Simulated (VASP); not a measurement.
# MnSb with r2SCAN + rVV10: from relaxation to properties, part 6 of 13

Aim: relax MnSb, then compute properties on the relaxed cell. The start is a cell from a database of measured crystal structures.

VASP 6.6.1, plane waves and PAW; the level of theory is named at each step.

So far. Step 6 (Magnetic start: antiferromagnetic, q = (1/2, 1/2, 0)): The energy lies +81.5 meV an atom from the first pattern. The run ends antiferromagnetic with a largest moment of 3.72 μB, and the mesh shows no gap. Step 7 (The orders side by side): The session goes on in the lowest magnetic state found: ferromagnetic. So wide a spread can hold unlike occupations of d or f shells as well as the order.

The database entry behind the starting cell differs from later determinations by our own check (a about 0.5 % long), so it need not match the best structure at ambient conditions.

## 8. Relaxing cell and atoms (r2SCAN + rVV10)

This step: r2SCAN with rVV10, spin-polarised from a ferromagnetic start; plane waves and PAW (Mn_pv, Sb) (VASP 6.6.1).

System of this step: MnSb. Symmetry: P6_3/mmc, No. 194, hexagonal system. The conventional cell has a = 4.150 Å, b = 4.150 Å, c = 5.780 Å, α = 90.00°, β = 90.00°, γ = 120.00°. Mn has 6 Sb at 2.80 Å and 2 Mn at 2.89 Å nearest. Nearest to Sb lie 6 Mn at 2.80 Å. Farther neighbours are not listed.

The start need not lie at this functional's minimum. ISIF = 3 frees volume, shape and positions, and EDIFFG sets the threshold on forces and stress at which the search stops.

INCAR

```
SYSTEM = MnSb
PREC = Accurate
ENCUT = 400
EDIFF = 1E-06
NELM = 100
ISMEAR = 0
SIGMA = 0.05
LREAL = .FALSE.
ALGO = Normal
METAGGA = R2SCAN
LUSE_VDW = .TRUE.
IVDW_NL = 2
BPARAM = 11.95
CPARAM = 0.0093
LASPH = .TRUE.
NBANDS = 31
ISPIN = 2
MAGMOM = 3.8 3.8 -0.19 -0.19
LMAXMIX = 4
LORBIT = 11
LWAVE = .FALSE.
LCHARG = .FALSE.
KPAR = 8
IBRION = 2
NSW = 60
ISIF = 3
EDIFFG = -0.01
```

POSCAR

```
MnSb
1.0
    4.1500000000      0.0000000000      0.0000000000
   -2.0750000000      3.5940054257      0.0000000000
    0.0000000000      0.0000000000      5.7800000000
Mn Sb
2 2
Direct
    0.0000000000      0.0000000000      0.0000000000
    0.0000000000      0.0000000000      0.5000000000
    0.3333333333      0.6666666667      0.2500000000
    0.6666666667      0.3333333333      0.7500000000
```

KPOINTS

```
Automatic mesh
0
Gamma
7 7 5
0 0 0
```

PAW data sets: Mn_pv and Sb (PBE family, release 64).

Command:

```bash
$ mpirun -np 8 vasp_std
```

Output:

```text
[... set-up lines as in an earlier step ...]
 entering main loop
       N       E                     dE             d eps       ncg     rms          rms(c)
Total rVV10 correction in eV:      1.0072104    45.3024011
Total rVV10 correction in eV:      1.0072104    45.3024011
Total rVV10 correction in eV:      1.0072104    45.3024011
Total rVV10 correction in eV:      1.0072104    45.3024011
Total rVV10 correction in eV:      1.0072104    45.3024011
Total rVV10 correction in eV:      1.0072104    45.3024011
Total rVV10 correction in eV:      1.0072104    45.3024011
Total rVV10 correction in eV:      1.0072104    45.3024011
DAV:   1     0.231918968885E+03    0.23192E+03   -0.16882E+04  3368   0.982E+02
DAV:   2    -0.733464390692E+02   -0.30527E+03   -0.29211E+03  3152   0.312E+02
DAV:   3    -0.878584210545E+02   -0.14512E+02   -0.14287E+02  3546   0.788E+01
DAV:   4    -0.880975937471E+02   -0.23917E+00   -0.23900E+00  3236   0.102E+01
DAV:   5    -0.881038621931E+02   -0.62684E-02   -0.62684E-02  3532   0.175E+00    0.148E+01
Total rVV10 correction in eV:      0.9687413    45.3024009
Total rVV10 correction in eV:      0.9687413    45.3024009
Total rVV10 correction in eV:      0.9687413    45.3024009
Total rVV10 correction in eV:      0.9687413    45.3024009
Total rVV10 correction in eV:      0.9687413    45.3024009
Total rVV10 correction in eV:      0.9687413    45.3024009
Total rVV10 correction in eV:      0.9687413    45.3024009
Total rVV10 correction in eV:      0.9687413    45.3024009
DAV:   6    -0.824473630812E+02    0.56565E+01   -0.25097E+01  3236   0.525E+01    0.192E+01
Total rVV10 correction in eV:      0.9821028    45.3024012
Total rVV10 correction in eV:      0.9821028    45.3024012
Total rVV10 correction in eV:      0.9821028    45.3024012
Total rVV10 correction in eV:      0.9821028    45.3024012
Total rVV10 correction in eV:      0.9821028    45.3024012
Total rVV10 correction in eV:      0.9821028    45.3024012
Total rVV10 correction in eV:      0.9821028    45.3024012
Total rVV10 correction in eV:      0.9821028    45.3024012
DAV:   7    -0.807717301622E+02    0.16756E+01   -0.51968E+00  3256   0.255E+01    0.623E+00
Total rVV10 correction in eV:      0.9810635    45.3024010
Total rVV10 correction in eV:      0.9810635    45.3024010
Total rVV10 correction in eV:      0.9810635    45.3024010
Total rVV10 correction in eV:      0.9810635    45.3024010
Total rVV10 correction in eV:      0.9810635    45.3024010
Total rVV10 correction in eV:      0.9810635    45.3024010
Total rVV10 correction in eV:      0.9810635    45.3024010
Total rVV10 correction in eV:      0.9810635    45.3024010
DAV:   8    -0.809876809439E+02   -0.21595E+00   -0.36469E-01  3236   0.402E+00    0.390E+00
Total rVV10 correction in eV:      0.9800401    45.3024010
Total rVV10 correction in eV:      0.9800401    45.3024010
Total rVV10 correction in eV:      0.9800401    45.3024010
Total rVV10 correction in eV:      0.9800401    45.3024010
Total rVV10 correction in eV:      0.9800401    45.3024010
Total rVV10 correction in eV:      0.9800401    45.3024010
Total rVV10 correction in eV:      0.9800401    45.3024010
Total rVV10 correction in eV:      0.9800401    45.3024010
DAV:   9    -0.809733677766E+02    0.14313E-01   -0.16828E-01  3168   0.311E+00    0.209E+00
Total rVV10 correction in eV:      0.9802283    45.3024009
Total rVV10 correction in eV:      0.9802283    45.3024009
Total rVV10 correction in eV:      0.9802283    45.3024009
Total rVV10 correction in eV:      0.9802283    45.3024009
Total rVV10 correction in eV:      0.9802283    45.3024009
Total rVV10 correction in eV:      0.9802283    45.3024009
Total rVV10 correction in eV:      0.9802283    45.3024009
Total rVV10 correction in eV:      0.9802283    45.3024009
DAV:  10    -0.810123993099E+02   -0.39032E-01   -0.38596E-02  3207   0.162E+00    0.874E-01
Total rVV10 correction in eV:      0.9802005    45.3024009
Total rVV10 correction in eV:      0.9802005    45.3024009
Total rVV10 correction in eV:      0.9802005    45.3024009
Total rVV10 correction in eV:      0.9802005    45.3024009
Total rVV10 correction in eV:      0.9802005    45.3024009
Total rVV10 correction in eV:      0.9802005    45.3024009
Total rVV10 correction in eV:      0.9802005    45.3024009
Total rVV10 correction in eV:      0.9802005    45.3024009
DAV:  11    -0.810177429494E+02   -0.53436E-02   -0.97870E-03  3402   0.740E-01    0.169E-01
Total rVV10 correction in eV:      0.9802792    45.3024009
Total rVV10 correction in eV:      0.9802792    45.3024009
Total rVV10 correction in eV:      0.9802792    45.3024009
Total rVV10 correction in eV:      0.9802792    45.3024009
Total rVV10 correction in eV:      0.9802792    45.3024009
Total rVV10 correction in eV:      0.9802792    45.3024009
Total rVV10 correction in eV:      0.9802792    45.3024009
Total rVV10 correction in eV:      0.9802792    45.3024009
DAV:  12    -0.810181487488E+02   -0.40580E-03   -0.10263E-03  3179   0.180E-01    0.939E-02
Total rVV10 correction in eV:      0.9803849    45.3024009
Total rVV10 correction in eV:      0.9803849    45.3024009
Total rVV10 correction in eV:      0.9803849    45.3024009
Total rVV10 correction in eV:      0.9803849    45.3024009
Total rVV10 correction in eV:      0.9803849    45.3024009
Total rVV10 correction in eV:      0.9803849    45.3024009
Total rVV10 correction in eV:      0.9803849    45.3024009
Total rVV10 correction in eV:      0.9803849    45.3024009
DAV:  13    -0.810182197455E+02   -0.70997E-04   -0.10228E-04  3412   0.588E-02    0.496E-02
Total rVV10 correction in eV:      0.9804395    45.3024009
Total rVV10 correction in eV:      0.9804395    45.3024009
Total rVV10 correction in eV:      0.9804395    45.3024009
Total rVV10 correction in eV:      0.9804395    45.3024009
Total rVV10 correction in eV:      0.9804395    45.3024009
Total rVV10 correction in eV:      0.9804395    45.3024009
Total rVV10 correction in eV:      0.9804395    45.3024009
Total rVV10 correction in eV:      0.9804395    45.3024009
DAV:  14    -0.810183478265E+02   -0.12808E-03   -0.53884E-05  3186   0.545E-02    0.228E-02
Total rVV10 correction in eV:      0.9804735    45.3024009
Total rVV10 correction in eV:      0.9804735    45.3024009
Total rVV10 correction in eV:      0.9804735    45.3024009
Total rVV10 correction in eV:      0.9804735    45.3024009
Total rVV10 correction in eV:      0.9804735    45.3024009
Total rVV10 correction in eV:      0.9804735    45.3024009
Total rVV10 correction in eV:      0.9804735    45.3024009
Total rVV10 correction in eV:      0.9804735    45.3024009
DAV:  15    -0.810183438563E+02    0.39701E-05   -0.85020E-06  3228   0.191E-02    0.654E-03
[...]
Total rVV10 correction in eV:      0.9748181    45.3024046
Total rVV10 correction in eV:      0.9748181    45.3024046
Total rVV10 correction in eV:      0.9748190    45.3024046
Total rVV10 correction in eV:      0.9748190    45.3024046
Total rVV10 correction in eV:      0.9748190    45.3024046
Total rVV10 correction in eV:      0.9748190    45.3024046
Total rVV10 correction in eV:      0.9748190    45.3024046
Total rVV10 correction in eV:      0.9748190    45.3024046
Total rVV10 correction in eV:      0.9748190    45.3024046
Total rVV10 correction in eV:      0.9748190    45.3024046
   2 F= -.81020361E+02 E0= -.81019117E+02  d E =-.201652E-02  mag=     7.4859
[...]
3 F= -.81020457E+02 E0= -.81019384E+02  d E =-.211286E-02  mag=     7.4965
[...]
4 F= -.81020462E+02 E0= -.81019429E+02  d E =-.211737E-02  mag=     7.4988
[...]
5 F= -.81020593E+02 E0= -.81019620E+02  d E =-.131905E-03  mag=     7.5027
 trial-energy change:   -0.000132  1 .order   -0.000139   -0.000163   -0.000114
 step:   3.1973(harm=  3.1973)  dis= 0.00000  next Energy=   -81.020735 (dE=-0.274E-03)
 bond charge predicted
       N       E                     dE             d eps       ncg     rms          rms(c)
Total rVV10 correction in eV:      0.9764558    45.3024039
Total rVV10 correction in eV:      0.9764558    45.3024039
Total rVV10 correction in eV:      0.9764558    45.3024039
Total rVV10 correction in eV:      0.9764558    45.3024039
Total rVV10 correction in eV:      0.9764558    45.3024039
Total rVV10 correction in eV:      0.9764558    45.3024039
Total rVV10 correction in eV:      0.9764558    45.3024039
Total rVV10 correction in eV:      0.9764558    45.3024039
DAV:   1    -0.810236473304E+02   -0.30542E-02   -0.93813E-02  3459   0.208E+00    0.453E-01
Total rVV10 correction in eV:      0.9769838    45.3024042
Total rVV10 correction in eV:      0.9769838    45.3024042
Total rVV10 correction in eV:      0.9769838    45.3024042
Total rVV10 correction in eV:      0.9769838    45.3024042
Total rVV10 correction in eV:      0.9769838    45.3024042
Total rVV10 correction in eV:      0.9769838    45.3024042
Total rVV10 correction in eV:      0.9769838    45.3024042
Total rVV10 correction in eV:      0.9769838    45.3024042
DAV:   2    -0.810214666943E+02    0.21806E-02   -0.56422E-03  3307   0.799E-01    0.344E-01
Total rVV10 correction in eV:      0.9768654    45.3024042
Total rVV10 correction in eV:      0.9768654    45.3024042
Total rVV10 correction in eV:      0.9768654    45.3024042
Total rVV10 correction in eV:      0.9768654    45.3024042
Total rVV10 correction in eV:      0.9768654    45.3024042
Total rVV10 correction in eV:      0.9768654    45.3024042
Total rVV10 correction in eV:      0.9768654    45.3024042
Total rVV10 correction in eV:      0.9768654    45.3024042
DAV:   3    -0.810208981756E+02    0.56852E-03   -0.74394E-04  3342   0.296E-01    0.166E-01
Total rVV10 correction in eV:      0.9769126    45.3024042
Total rVV10 correction in eV:      0.9769126    45.3024042
Total rVV10 correction in eV:      0.9769126    45.3024042
Total rVV10 correction in eV:      0.9769126    45.3024042
Total rVV10 correction in eV:      0.9769126    45.3024042
Total rVV10 correction in eV:      0.9769126    45.3024042
Total rVV10 correction in eV:      0.9769126    45.3024042
Total rVV10 correction in eV:      0.9769126    45.3024042
DAV:   4    -0.810206706852E+02    0.22749E-03   -0.47237E-04  3612   0.126E-01    0.532E-02
Total rVV10 correction in eV:      0.9769460    45.3024043
Total rVV10 correction in eV:      0.9769460    45.3024043
Total rVV10 correction in eV:      0.9769460    45.3024043
Total rVV10 correction in eV:      0.9769460    45.3024043
Total rVV10 correction in eV:      0.9769460    45.3024043
Total rVV10 correction in eV:      0.9769460    45.3024043
Total rVV10 correction in eV:      0.9769460    45.3024043
Total rVV10 correction in eV:      0.9769460    45.3024043
DAV:   5    -0.810206344863E+02    0.36199E-04   -0.84466E-05  3352   0.904E-02    0.284E-02
Total rVV10 correction in eV:      0.9769159    45.3024043
Total rVV10 correction in eV:      0.9769159    45.3024043
Total rVV10 correction in eV:      0.9769159    45.3024043
Total rVV10 correction in eV:      0.9769159    45.3024043
Total rVV10 correction in eV:      0.9769159    45.3024043
Total rVV10 correction in eV:      0.9769159    45.3024043
Total rVV10 correction in eV:      0.9769159    45.3024043
Total rVV10 correction in eV:      0.9769159    45.3024043
DAV:   6    -0.810206653436E+02   -0.30857E-04   -0.10809E-05  3144   0.237E-02    0.156E-02
Total rVV10 correction in eV:      0.9768982    45.3024043
Total rVV10 correction in eV:      0.9768982    45.3024043
Total rVV10 correction in eV:      0.9768982    45.3024043
Total rVV10 correction in eV:      0.9768982    45.3024043
Total rVV10 correction in eV:      0.9768982    45.3024043
Total rVV10 correction in eV:      0.9768982    45.3024043
Total rVV10 correction in eV:      0.9768982    45.3024043
Total rVV10 correction in eV:      0.9768982    45.3024043
DAV:   7    -0.810206808832E+02   -0.15540E-04   -0.20060E-06  2613   0.849E-03    0.566E-03
Total rVV10 correction in eV:      0.9768993    45.3024043
Total rVV10 correction in eV:      0.9768993    45.3024043
Total rVV10 correction in eV:      0.9768993    45.3024043
Total rVV10 correction in eV:      0.9768993    45.3024043
Total rVV10 correction in eV:      0.9768993    45.3024043
Total rVV10 correction in eV:      0.9768993    45.3024043
Total rVV10 correction in eV:      0.9768993    45.3024043
Total rVV10 correction in eV:      0.9768993    45.3024043
DAV:   8    -0.810206843026E+02   -0.34194E-05   -0.19796E-07  1502   0.319E-03    0.244E-03
Total rVV10 correction in eV:      0.9769000    45.3024043
Total rVV10 correction in eV:      0.9769000    45.3024043
Total rVV10 correction in eV:      0.9769000    45.3024043
Total rVV10 correction in eV:      0.9769000    45.3024043
Total rVV10 correction in eV:      0.9769000    45.3024043
Total rVV10 correction in eV:      0.9769000    45.3024043
Total rVV10 correction in eV:      0.9769000    45.3024043
Total rVV10 correction in eV:      0.9769000    45.3024043
DAV:   9    -0.810206857284E+02   -0.14257E-05   -0.56533E-08  1509   0.182E-03    0.996E-04
Total rVV10 correction in eV:      0.9769004    45.3024043
Total rVV10 correction in eV:      0.9769004    45.3024043
Total rVV10 correction in eV:      0.9769004    45.3024043
Total rVV10 correction in eV:      0.9769004    45.3024043
Total rVV10 correction in eV:      0.9769004    45.3024043
Total rVV10 correction in eV:      0.9769004    45.3024043
Total rVV10 correction in eV:      0.9769004    45.3024043
Total rVV10 correction in eV:      0.9769004    45.3024043
DAV:  10    -0.810206859080E+02   -0.17965E-06   -0.15180E-08  1495   0.945E-04
Total rVV10 correction in eV:      0.9769005    45.3024042
Total rVV10 correction in eV:      0.9769005    45.3024042
Total rVV10 correction in eV:      0.9769005    45.3024042
Total rVV10 correction in eV:      0.9769005    45.3024042
Total rVV10 correction in eV:      0.9769005    45.3024042
Total rVV10 correction in eV:      0.9769005    45.3024042
Total rVV10 correction in eV:      0.9769005    45.3024042
Total rVV10 correction in eV:      0.9769005    45.3024042
Total rVV10 correction in eV:      0.9769005    45.3024042
Total rVV10 correction in eV:      0.9769005    45.3024042
Total rVV10 correction in eV:      0.9769005    45.3024042
Total rVV10 correction in eV:      0.9769005    45.3024042
Total rVV10 correction in eV:      0.9769005    45.3024042
Total rVV10 correction in eV:      0.9769005    45.3024042
Total rVV10 correction in eV:      0.9769005    45.3024042
Total rVV10 correction in eV:      0.9769005    45.3024042
   6 F= -.81020686E+02 E0= -.81019801E+02  d E =-.224358E-03  mag=     7.5062
 curvature:  -1.64 expect dE=-0.636E-05 dE for cont linesearch -0.103E-05
 trial: gam= 0.00000 g(F)=  0.376E-45 g(S)=  0.387E-05 ort =-0.105E-04 (trialstep = 0.140E+01)
 search vector abs. value=  0.387E-05
 reached required accuracy - stopping structural energy minimisation
```

The job ended after 11 min (8 MPI ranks of Intel Xeon Platinum 8175M at 2.50GHz (Skylake/Cascade Lake), shared host; peak memory 3.2 GiB).

OUTCAR, selected parts (step 8):

```text
   k-points           NKPTS =     24   k-points in BZ     NKDIM =     24   number of bands    NBANDS=     31

   NELECT =      36.0000    total number of electrons

 E-fermi :   7.8637

 spin component 1
 k-point     1 :       0.0000    0.0000    0.0000
  band No.  band energies     occupation
    ...
     15       4.2755      1.00000
     16       4.2758      1.00000
     17       4.9416      1.00000
     18       4.9417      1.00000
     19       6.2775      1.00000
     20       8.2746      0.00000
     21       8.2746      0.00000
     22       9.8677      0.00000
     23       9.8677      0.00000
     24      10.5677      0.00000
    ...

 k-point     2 :       0.1429    0.0000    0.0000
  band No.  band energies     occupation
    ...
     17       4.9054      1.00000
     18       4.9405      1.00000
     19       6.2300      1.00000
     20       6.6896      1.00000
     21       7.5332      1.00000
     22       8.8734      0.00000
     23      10.2921      0.00000
     24      10.4022      0.00000
     25      12.1797      0.00000
     26      13.0605      0.00000
    ...

  Total       -0.0085551     -0.0085551     -0.0132137      0.0000000      0.0000000      0.0000000
  in kB       -0.1602663     -0.1602663     -0.2475368      0.0000000      0.0000000      0.0000000
  external PRESSURE =      -0.1893565 kB  Pullay stress =       0.0000000 kB

 POSITION                                       TOTAL-FORCE (eV/Angst)
 -----------------------------------------------------------------------------------
      0.00000      0.00000      0.00000        -0.000000     -0.000000     -0.000000
      0.00000      0.00000      2.89834        -0.000000      0.000000     -0.000000
     -0.00000      2.38304      1.44917         0.000000     -0.000000     -0.000000
      2.06377      1.19152      4.34751        -0.000000     -0.000000      0.000000
 -----------------------------------------------------------------------------------
    total drift:                               -0.000000      0.000000     -0.000000

  FREE ENERGIE OF THE ION-ELECTRON SYSTEM (eV)
  ---------------------------------------------------
  free  energy   TOTEN  =       -81.0206859080 eV

  energy  without entropy=      -81.0189170343  energy(sigma->0) =      -81.01980147

 reached required accuracy - stopping structural energy minimisation

 magnetization (x)
# of ion       s       p       d       tot
------------------------------------------
    1        0.045   0.036   3.770   3.850
    2        0.045   0.036   3.770   3.850
    3        0.016  -0.192   0.005  -0.170
    4        0.016  -0.192   0.005  -0.170
--------------------------------------------------
tot          0.122  -0.311   7.551   7.361

[... 6 parts as in an earlier step ...]

[... 15 further parts left out ...]
```

CONTCAR:

```
MnSb
   1.00000000000000
     4.1275446592987342    0.0000000000000000    0.0000000000000000
    -2.0637723296493671    3.5745585302021565   -0.0000000000000000
     0.0000000000000000    0.0000000000000000    5.7966836511692872
  Mn              Sb
     2     2
Direct
     0.0000000000000000    0.0000000000000000    0.0000000000000000
     0.0000000000000000    0.0000000000000000    0.5000000000000000
     0.3333333332999970    0.6666666667000030    0.2500000000000000
     0.6666666667000030    0.3333333332999970    0.7500000000000000
```

The magnetic order is the lowest of the few collinear ones that converged above; longer or canted patterns were not tried. The run keeps the 24 symmetry operations of its start, so it cannot find a distortion of lower symmetry.

Relaxation path:

```
step  energy less that of the first step (eV)  largest force (eV/Å)  pressure (GPa)  volume (Å³)
   1                                   0.0000                0.0000           -0.64        86.21
   2                                  -0.0020                0.0000            0.24        85.14
   3                                  -0.0021                0.0000            0.09        85.34
   4                                  -0.0021                0.0000            0.04        85.39
   5                                  -0.0022                0.0000            0.03        85.43
   6                                  -0.0023                0.0000           -0.02        85.53
```

```
conventional cell, symmetrised  before  after  change
                         a (Å)   4.150  4.128  -0.5 %
                         b (Å)   4.150  4.128  -0.5 %
                         c (Å)   5.780  5.797  +0.3 %
              volume (Å³/atom)   21.55  21.38  -0.8 %
```

The relaxed structure:

```
Mn Sb
1.0
     4.12754    0.00000    0.00000
    -2.06377    3.57456    0.00000
     0.00000    0.00000    5.79668
Mn Sb
2 2
Direct
  0.00000 0.00000 0.00000
  0.00000 0.00000 0.50000
  0.33333 0.66667 0.25000
  0.66667 0.33333 0.75000
```

This step gave:

```
electrons                                         : 36
bands                                             : 31
irreducible k-points                              : 24
symmetry operations                               : 24
free energy (TOTEN)                               : -81.0207 eV
energy at zero smearing                           : -81.0198 eV
Fermi energy                                      : 7.864 eV
pressure                                          : -0.01894 GPa
moment of the cell, from the last line of the log : 7.506 μB
SCF cycles over all ionic steps                   : 62
```

Spin moment in the PAW sphere by atom:

```
atom  spin moment in the PAW sphere (μB)
 Mn1                                3.85
 Mn2                                3.85
 Sb3                               -0.17
 Sb4                               -0.17
```

It ends with forces that vanish by symmetry and a pressure of -0.02 GPa.

(Part 6 of 13 ends here.)

[Lines on the potential files, build, host, timing and source positions are cut from VASP's logs without a mark.]

[Logs are printed without paths, hosts, clocks, repeated set-up lines and the standing remarks that a program may print on its own settings, such as how far it seeks lower states.]

[Hosts, paths, dates, database ids (printed as entryN), source tags and the programs' standing remarks are cut or masked in the printed files.]

[A measured line is paired with the nearest computed mode of its activity, which favours agreement.]

[In band tables of VASP the shares of atoms and orbitals are scaled to a sum of 1 inside the atoms' spheres.]
